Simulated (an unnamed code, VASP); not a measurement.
## Cross-check of V between VASP and the unnamed code

One calculation is typed for both programs; each brings its own data sets and cutoff. How far apart do they land?

Calculated with the unnamed code; plane waves, with VASP 6.6.1 beside it; single point at LDA.

### 1. Set-up

Symmetry: Im-3m, No. 229, cubic system. The conventional cell has a = 3.029 Å, b = 3.029 Å, c = 3.029 Å, α = 90.00°, β = 90.00°, γ = 90.00°. V has 8 V at 2.62 Å nearest.

As a file:

```cif
data_structure
_symmetry_space_group_name_H-M 'P 1'
_symmetry_Int_Tables_number 1
_cell_length_a 2.6229
_cell_length_b 2.6229
_cell_length_c 2.6229
_cell_angle_alpha 109.471
_cell_angle_beta 109.471
_cell_angle_gamma 109.471
_cell_volume 13.89
loop_
_atom_site_label
_atom_site_type_symbol
_atom_site_fract_x
_atom_site_fract_y
_atom_site_fract_z
_atom_site_occupancy
V1 V 0.00000 0.00000 0.00000 1
```

### 2. VASP: single point, LDA

With cell and atoms fixed, the geometry can't cause a difference; cores, projectors, grids and the points listed under the comparison can.

Lines of VASP's logs that name or quote its potential files are left out.

File run.py:

```python
import numpy as np
from ase.calculators.vasp import Vasp
from ase.io import read
from ase.dft.bandgap import bandgap

atoms = read('structure.vasp')

calc = Vasp(
    xc='lda',
    pp='LDA',
    prec='Accurate',
    encut=400,
    ediff=1e-06,
    nelm=100,
    ismear=-1,
    sigma=0.05,
    lreal=False,
    algo='Normal',
    nbands=15,
    ispin=2,
    lasph=True,
    lmaxmix=4,
    lorbit=11,
    lwave=False,
    lcharg=False,
    kpar=2,
    isif=2,
    pp_version='64',
    setups={'V': '_sv'},
    kpts=(18, 18, 18),
    gamma=True,
    txt='vasp.out',
    magmom=[2.0],
)
atoms.calc = calc

print("energy (eV):", round(atoms.get_potential_energy(), 6))
print("Fermi level (eV):", round(calc.get_fermi_level(), 4))
print("forces (eV/A):")
print(np.round(atoms.get_forces(), 4))
print("stress (GPa, Voigt, tension positive):", np.round(atoms.get_stress() * 160.21766, 3))
print("magnetic moment (muB):", round(atoms.get_magnetic_moment(), 3))
gap, p1, p2 = bandgap(calc, direct=False)
print("gap on the mesh (eV):", round(gap, 4))
```

File structure.vasp:

```
V
1.0
   -1.5143500000      1.5143500000      1.5143500000
    1.5143500000     -1.5143500000      1.5143500000
    1.5143500000      1.5143500000     -1.5143500000
V
1
Direct
    0.0000000000      0.0000000000      0.0000000000
```

Potentials, in the order of the species: V_sv (LDA family, release 64).

Launch:

```console
$ export ASE_VASP_COMMAND="mpirun -np 2 vasp_std"
$ python run.py
```

Numbers of over 12 decimals in the logs are rounded to 6 here.

What it wrote:

```text
energy (eV): -9.87152
Fermi level (eV): 9.1085
forces (eV/A):
[[ 0. -0.  0.]]
stress (GPa, Voigt, tension positive): [18.879 18.879 18.879 -0.    -0.    -0.   ]
magnetic moment (muB): 0.001
gap on the mesh (eV): 0.0
```

Hardware: 2 MPI ranks of AMD EPYC 7R43 (Zen 3), shared host.

The INCAR that ASE wrote:

```
ENCUT = 400.000000
SIGMA = 0.050000
EDIFF = 1.00e-06
ALGO = Normal
PREC = Accurate
ISIF = 2
ISMEAR = -1
ISPIN = 2
KPAR = 2
LMAXMIX = 4
LORBIT = 11
NBANDS = 15
NELM = 100
MAGMOM = 1*2.0000
LASPH = .TRUE.
LCHARG = .FALSE.
LWAVE = .FALSE.
LREAL = .FALSE.
```

ASE turned this into the KPOINTS:

```
KPOINTS created by Atomic Simulation Environment
0
Gamma
18 18 18
0 0 0
```

Parts of OUTCAR (step 2):

```text
ion  position               nearest neighbor table
   1  0.000  0.000  0.000-

  LATTYP: Found a body centered cubic cell.
 ALAT       =     3.0287000000

 Subroutine GETGRP returns: Found 48 space group operations
 (whereof 48 operations were pure point group operations)

The static configuration has the point symmetry O_h .

 Found    195 irreducible k-points:

   k-points           NKPTS =    195   k-points in BZ     NKDIM =    195   number of bands    NBANDS=     15

   dimension x,y,z NGX =    18 NGY =   18 NGZ =   18
   dimension x,y,z NGXF=    36 NGYF=   36 NGZF=   36

   ENCUT  =  400.0 eV  29.40 Ry    5.42 a.u.   4.28  4.28  4.28*2*pi/ulx,y,z

   NELECT =      13.0000    total number of electrons

 k-points in reciprocal lattice and weights: KPOINTS created by Atomic Simulation Env
   0.00000000  0.00000000  0.00000000       0.000
   0.05555556  0.00000000  0.00000000       0.002
   0.11111111  0.00000000  0.00000000       0.002
   0.16666667  0.00000000  0.00000000       0.002
   0.22222222  0.00000000  0.00000000       0.002
   0.27777778  0.00000000  0.00000000       0.002
   0.33333333  0.00000000  0.00000000       0.002
   0.38888889  0.00000000  0.00000000       0.002
   0.44444444  0.00000000  0.00000000       0.002
[...]
0.50000000  0.50000000  0.44444444       0.002
   0.50000000  0.50000000  0.50000000       0.000

 average (electrostatic) potential at core
       1 -70.9901

 E-fermi :   9.1085

 spin component 1
 k-point     1 :       0.0000    0.0000    0.0000
  band No.  band energies     occupation
      1     -53.8778      1.00000
      2     -27.6379      1.00000
      3     -27.6379      1.00000
      4     -27.6379      1.00000
      5       2.6519      1.00000
      6       9.4884      0.00050
      7       9.4884      0.00050
      8       9.4884      0.00050
      9      11.4049      0.00000
     10      11.4049      0.00000
    ...

 k-point     2 :       0.0556    0.0000    0.0000
  band No.  band energies     occupation
      1     -53.8721      1.00000
      2     -27.6638      1.00000
      3     -27.6457      1.00000
      4     -27.6380      1.00000
      5       2.7738      1.00000
      6       9.4375      0.00139
      7       9.4786      0.00061
      8       9.5749      0.00009
      9      11.3462      0.00000
     10      11.4083      0.00000
    ...

 k-point     3 :       0.1111    0.0000    0.0000
  band No.  band energies     occupation
      1     -53.8560      1.00000
      2     -27.7397      1.00000
      3     -27.6690      1.00000
      4     -27.6380      1.00000
      5       3.1298      1.00000
      6       9.2938      0.02401
      7       9.4326      0.00153
      8       9.8277      0.00000
      9      11.2098      0.00000
     10      11.4200      0.00000
    ...

 k-point     4 :       0.1667    0.0000    0.0000
  band No.  band energies     occupation
    ...
      2     -27.8562      1.00000
      3     -27.7049      1.00000
      4     -27.6393      1.00000
      5       3.6881      1.00000
      6       9.0805      0.63649
      7       9.3177      0.01502
      8      10.2307      0.00000
      9      11.0922      0.00000
     10      11.4436      0.00000
     11      27.3116      0.00000
    ...

 k-point     5 :       0.2222    0.0000    0.0000
  band No.  band energies     occupation
    ...
      2     -27.9956      1.00000
      3     -27.7488      1.00000
      4     -27.6406      1.00000
      5       4.3857      1.00000
      6       8.8301      0.99620
      7       9.1513      0.29811
      8      10.7558      0.00000
      9      11.0702      0.00000
     10      11.4839      0.00000
     11      25.7633      0.00000
    ...

 k-point     6 :       0.2778    0.0000    0.0000
  band No.  band energies     occupation
    ...
      3     -27.7947      1.00000
      4     -27.6416      1.00000
      5       5.1059      1.00000
      6       8.5758      0.99998
      7       9.0590      0.72900
      8      11.1418      0.00000
      9      11.3600      0.00000
     10      11.5409      0.00000
     11      24.0007      0.00000
     12      26.9871      0.00000
    ...

  Total       -1.6368845     -1.6368845     -1.6368845      0.0000000      0.0000000      0.0000000
  in kB     -188.7947161   -188.7947161   -188.7947161      0.0000000      0.0000000      0.0000000
  external PRESSURE =    -188.7947161 kB  Pullay stress =       0.0000000 kB

  energy-cutoff  :      400.00
  volume of cell :       13.89
      direct lattice vectors                 reciprocal lattice vectors
    -1.514350000  1.514350000  1.514350000     0.000000000  0.330174662  0.330174662
     1.514350000 -1.514350000  1.514350000     0.330174662  0.000000000  0.330174662
     1.514350000  1.514350000 -1.514350000     0.330174662  0.330174662  0.000000000

 POSITION                                       TOTAL-FORCE (eV/Angst)
 -----------------------------------------------------------------------------------
      0.00000      0.00000      0.00000         0.000000     -0.000000      0.000000
 -----------------------------------------------------------------------------------
    total drift:                                0.000000     -0.000000      0.000000

  FREE ENERGIE OF THE ION-ELECTRON SYSTEM (eV)
  ---------------------------------------------------
  free  energy   TOTEN  =        -9.8791476261 eV

  energy  without entropy=       -9.8638920728  energy(sigma->0) =       -9.87151985

 total charge
# of ion       s       p       d       tot
------------------------------------------
    1        2.336   6.207   3.083  11.626

 magnetization (x)
# of ion       s       p       d       tot
------------------------------------------
    1        0.000   0.000   0.001   0.001

[... 6 further parts left out ...]
```

The moments of the start collapse, so the state is non-magnetic; other starts or orders were not tried. At this level the cell is under a tension of 18.9 GPa, so at these settings it is away from equilibrium.

### 3. The unnamed code: single point, LDA

The unnamed code runs on its default PAW (the set named soft_2) files.

The same cell, functional (in two slightly different forms), mesh and smearing now go to the unnamed code, which takes its cutoff from its data sets.

File input.yaml:

```yaml
crystal:
  lattice:
    - [-1.51435, 1.51435, 1.51435]
    - [1.51435, -1.51435, 1.51435]
    - [1.51435, 1.51435, -1.51435]
  atoms:
    - { symbol: V, position: [0.0, 0.0, 0.0], spin: 2.0 }
hamiltonian:
  xc: lda
  pseudopotentials: { kind: paw }
magnetization:
  spin_polarized: true
kpoints:
  mp_grid: { grid: [18, 18, 18] }
scf:
  occupations: { method: fermi_dirac, width: 0.05 }
  n_extra_bands: 7
output:
  forces: true
  stress: true
  eigenvalues: true
```

Launch:

```console
$ dft run input.yaml --threads 2 --pin off --max-ram 4608MiB --backend cpu --events-out ev --progress --plain --runs-dir out
```

What it wrote:

```text
scf.n_extra_bands = 7 over 7 filled bands (N_el = 13.0): the run solves 14 bands
Engine: dft, aarch64-unknown-linux-gnu
Pseudopotentials: kind: paw
Pseudopotential: V, paw, valence charge 13, recommended cutoff 420 eV (normal), V.paw
Functional definition: SPW92
  exchange = slater_x
  correlation = pw_c
Crystal: 1 atoms, lattice volume = 13.891 Å³
Basis set: ecut = 420 eV, 249 PW (Γ)
Bands: 14, of which v1, the nominal top of the filled ones, is band 7 counted from 1 (6 counted from 0)
Symmetry: 48 space group operations
Space group: Im-3m (ITA 229), of the structure as read, at distance tolerance 2.4e-5 Å
Magnetic group: BNS 229.140 (UNI 1642), of the structure as read, at distance tolerance 2.4e-5 Å
k-points: 195 of 5832
Non-local potential: V, projectors of the file, l = 0: 3, l = 1: 2, l = 2: 3, l = 3: 1
PAW form: soft (Blöchl's): semilocal exchange-correlation on the pseudo side does not see the compensation charge
PAW frozen core: V, regenerated for the run's functional, and the local potential with it (the file was generated under x = pbe(κ = 0.804, μ = 0.219515), c = pbe(β = 0.066725))
PAW one-centre angular grid: V, 590 points (default); XC on 64 Gauss nodes
Initial density: superposition of atomic densities (chi_scale 0.1, normalization cell)
Starting moments: Σ|m| = 2 μB on 1 of 1 site
Initial wavefunctions: pseudopotential atomic-orbital guess
Functional: x = slater, c = lda
SCF iter   1: F=—  HF=-2861.709967 eV  |F-HF|=—  |Δ(HF+E_count)|=         —  Δρ=1.92e-1 (↑1.92e-1 ↓8.69e-2)  dr2=1.92e0  dr2_m=2.34e0  M=0.256 μB ∫|m|=0.256 μB  β_m=0.30  ethr=3.10e-3  ⟨swp⟩=4.4  Hψ=24453  notcnv=0
Mixer restart at iter 1: flushing history
preconditioner: auto → none  [metal: Δε(μ)=0.003 eV  Ē_g=12.233 eV  σ=0.050 eV  W_gap=0.02  n_scr=0 (ndim 8)  ℏωp=22.3 eV  f_vac=0.000  D(μ)=1.39/eV (n_scr^D=18)]
SCF iter   2: F=—  HF=-2860.297876 eV  |F-HF|=—  |Δ(HF+E_count)|=    1.41e0  Δρ=9.72e-2 (↑9.72e-2 ↓8.40e-2)  dr2=6.61e-2  dr2_m=1.03e0  M=0.310 μB ∫|m|=0.310 μB  β_m=0.44  ethr=3.10e-3  ⟨swp⟩=3.0  Hψ=13314  notcnv=0  defer=677
SCF iter   3: F=—  HF=-2860.287476 eV  |F-HF|=—  |Δ(HF+E_count)|=   1.04e-2  Δρ=3.97e-2 (↑3.79e-2 ↓3.97e-2)  dr2=1.13e-3  dr2_m=1.91e-1  M=0.235 μB ∫|m|=0.235 μB  β_m=0.58  ethr=5.08e-4  ⟨swp⟩=2.1  Hψ=7766  notcnv=0  defer=676
SCF iter   4: F=—  HF=-2860.379554 eV  |F-HF|=—  |Δ(HF+E_count)|=   9.21e-2  Δρ=6.42e-3 (↑5.30e-3 ↓6.42e-3)  dr2=2.88e-3  dr2_m=3.64e-3  M=0.088 μB ∫|m|=0.088 μB  β_m=0.79  ethr=8.69e-6  ⟨swp⟩=2.0  Hψ=10240  notcnv=0  defer=676
SCF iter   5: F=—  HF=-2860.381426 eV  |F-HF|=—  |Δ(HF+E_count)|=   1.87e-3  Δρ=2.13e-3 (↑7.78e-4 ↓2.13e-3)  dr2=7.91e-4  dr2_m=1.28e-4  M=0.002 μB ∫|m|=0.002 μB  β_m=0.90  ethr=8.69e-6  ⟨swp⟩=2.4  Hψ=9676  notcnv=0  defer=674
SCF iter   6: F=—  HF=-2860.382276 eV  |F-HF|=—  |Δ(HF+E_count)|=   8.50e-4  Δρ=7.33e-4 (↑7.33e-4 ↓3.49e-4)  dr2=9.20e-5  dr2_m=1.80e-5  M=0.007 μB ∫|m|=0.007 μB  β_m=0.95  ethr=6.08e-6  ⟨swp⟩=1.7  Hψ=6320  notcnv=0  defer=674
SCF iter   7: F=—  HF=-2860.382307 eV  |F-HF|=—  |Δ(HF+E_count)|=   3.10e-5  Δρ=2.47e-4 (↑2.47e-4 ↓1.08e-4)  dr2=4.33e-6  dr2_m=3.56e-6  M=0.002 μB ∫|m|=0.002 μB  β_m=0.93  ethr=7.08e-7  ⟨swp⟩=2.2  Hψ=6953  notcnv=0  defer=674
SCF iter   8: F=—  HF=-2860.382308 eV  |F-HF|=—  |Δ(HF+E_count)|=   6.74e-7  Δρ=4.48e-5 (↑4.48e-5 ↓1.34e-5)  dr2=3.96e-7  dr2_m=4.26e-8  M=0.000 μB ∫|m|=0.000 μB  β_m=0.96  ethr=3.33e-8  ⟨swp⟩=1.8  Hψ=6293  notcnv=0  defer=674
SCF iter   9: F=—  HF=-2860.382308 eV  |F-HF|=—  |Δ(HF+E_count)|=   1.20e-7  Δρ=8.36e-6 (↑8.36e-6 ↓2.92e-6)  dr2=6.09e-9  dr2_m=3.55e-9  M=0.000 μB ∫|m|=0.000 μB  β_m=0.98  ethr=3.04e-9  ⟨swp⟩=2.3  Hψ=7036  notcnv=0  defer=674
SCF iter  10: F=—  HF=-2860.382308 eV  |F-HF|=—  |Δ(HF+E_count)|=   1.81e-9  Δρ=7.31e-7 (↑7.31e-7 ↓2.88e-7)  dr2=3.48e-11  dr2_m=3.04e-11  M=0.000 μB ∫|m|=0.000 μB  β_m=0.99  ethr=4.68e-11  ⟨swp⟩=2.2  Hψ=6901  notcnv=0  defer=674
SCF iter  11: F=-2860.382308 eV  HF=-2860.382308 eV  |F-HF|=4.55e-13  |Δ(HF+E_count)|=  4.55e-13  Δρ=3.61e-8 (↑3.61e-8 ↓2.19e-8)  dr2=4.19e-13  dr2_m=1.20e-14  M=-0.000 μB ∫|m|=0.000 μB  ethr=1.00e-12  ⟨swp⟩=4.7  Hψ=19166  notcnv=0
SCF 1 converged in 11 iterations: F = -2860.382308 eV  dr2 = 4.19e-13
  greatest PAW one-centre occupation: 1.000 electrons in one spin orbital (limit 2), on the V atom at site 0 (counted from 0), in its partial waves of l = 0
WARN: the starting moments were not kept: the SCF closed with an absolute magnetisation of 3.2e-7 μB, where they sum to 2 μB in size (1 site). That is at most 0.1 of that sum. Measured as dr2_m measures the in/out step, that magnetisation stands 5.2e-14 eV from none, at or under the dr2_threshold of 1.0e-7 eV: it is no larger than a step whose dr2_m would equal this threshold. The system may hold no moment; this SCF  [...]
SCF converged after 11 iterations
Magnetization: -0.0000 μB (6.5000 up, 6.5000 down)
Absolute magnetization: 0.0000 μB (∫|ρ↑−ρ↓|, with the PAW one-centre terms)
Spin contamination: 0.0000 ħ² per cell (⟨S²⟩ above its minimum at these occupations)
Per-site moments (μB) at R_I (Å): [(-2.5437147213648974e-7, 1.081959)]
Free energy (F): -2860.382308 eV
Harris-Foulkes:  -2860.382308 eV  (|F-HF|=4.55e-13)
Internal energy: -2860.367067 eV  (E = F + TS)
E sigma→0 (E₀):  -2860.374687 eV
Entropy (-TS):   -0.015240 eV (-15.240 meV/atom)
Fermi energy:    15.617735 eV
--- Per-component energies (eV) ---
  E_band       = -153.473600
  E_kinetic    = 335.267783
  E_local      = -920.152349  (includes V_loc(G=0)·N_el)
  E_nonlocal   = -40.925187
  E_hartree    = 417.489524
  E_xc         = -129.014036
  E_vxc        = -164.458608  (∫ρ·V_xc dr)
  E_paw        = -1061.329387  (= ΣΔE_a)
  E_vpaw       = -198.184500  (= ΣTr[D̂ρ^β])
  E_aug_tail   = 0.000240  (compensation charges beyond the density's cutoff)
  E_ewald      = -1462.049804
  E_core_change = 0.346150  (= ΣΔE_core)
  E_smearing   = -0.015240  (= −TS)
  E_closure    = -0.000000  (closes the sum)
  Σ components = -2860.382308   (vs F -2860.382308, Δ=0.00e0)
--- Forces (eV/Å), atoms counted from 1 ---
  atom   1  V      0.00000000    -0.00000000    -0.00000000
  max |Σ_I F_I| component: 1.15e-31 eV/Å
--- Stress (GPa, compression-positive) ---
      -17.860897       0.000000       0.000000
        0.000000     -17.860897       0.000000
       -0.000000      -0.000000     -17.860897
  P = ⅓ Tr σ = -17.8609 GPa (-178.609 kbar)
--- Band table (eV; the first three rows and the last of 390) ---
  k-point 0 ↑: bands = [... 3 lower, -21.1581, 9.1537, 15.9993, 15.9993, 15.9993, 17.9189, 17.9189, 35.9894, ... 3 higher]
  k-point 1 ↑: bands = [... 3 lower, -21.1582, 9.2753, 15.9484, 15.9894, 16.0856, 17.8600, 17.9220, 35.7369, ... 3 higher]
  k-point 2 ↑: bands = [... 3 lower, -21.1587, 9.6305, 15.8045, 15.9436, 16.3393, 17.7237, 17.9339, 34.9973, ... 3 higher]
  k-point 194 ↓: bands = [... 3 lower, -21.7343, 12.7396, 12.7396, 19.2087, 19.2087, 19.2087, 25.5416, 25.5416, ... 3 higher]
```

Elapsed: 4.7 s, on 2 threads of Arm Neoverse V1, shared host; peak memory 0.33 GiB.

The column dr2 measures how far the density is from self-consistency, as an energy; F and HF (Harris–Foulkes) agree once it is small.

The run ends at a pressure of -17.86 GPa.

### 4. Side by side

Known differences besides the PAW data sets themselves: the two LDA forms differ slightly; the cutoff is 420 eV in the unnamed code and 400 eV in VASP; the unnamed code makes its cores anew for this functional, VASP keeps those of its LDA data sets. Total energies have different zeros and are not compared.

Compared:

| quantity | unnamed code | VASP | difference |
| --- | --- | --- | --- |
| pressure (GPa) | -17.86 | -18.88 | +1.02 |

The unnamed code's pressure holds a Pulay correction of 0.07 GPa; VASP's holds none.

### 5. Looking for the cause

The difference is large enough to ask for its cause, so further runs change the set-up of one program at a time, as the table lists.

| run | difference in pressure (GPa) |
| --- | --- |
| as above | 1.0 |
| cores kept as stored, as VASP does, whose cores stay as stored | 1.1 |
| unnamed code's all-electron LAPW method | 1.0 |
| unnamed code's larger PAW set (cutoff 930 eV) | 1.1 |
| norm-conserving potentials (cutoff 1143 eV) | 1.1 |

Wall times of the further runs, in the table's order: the unnamed code 4.4 s, the unnamed code 23 s, the unnamed code 7.7 s and the unnamed code 12 s, on 2 threads of Arm Neoverse V1, shared host.

### 6. What came out

| Property | Result |
| --- | --- |
| difference in pressure (single point, LDA) | 1.0 GPa |

**Reading.** The difference in pressure is 1.0 GPa (single point, LDA), at about the 1 GPa picked in this series as the mark of a large difference. For single point, LDA: no further run halves the difference in pressure; only the unnamed code's side was varied, and the unnamed code's runs with other potentials lie closer to each other than to VASP, which for this quantity points to VASP's side; this was not tested here. The all-electron run, which needs no data set, lies 1.0 GPa from VASP and 0.0056 GPa from the unnamed code's PAW result, so it sides with the unnamed code. Differences of this kind measure data sets and numerical settings, not the functional's error against experiment.

[Lines on the potential files, build, host, timing and source positions are cut from VASP's logs without a mark.]

[Logs are printed without paths, hosts, clocks, repeated set-up lines and the standing remarks that a program may print on its own settings, such as how far it seeks lower states.]

[Hosts, paths, dates, database ids (printed as entryN), source tags and the programs' standing remarks are cut or masked in the printed files.]
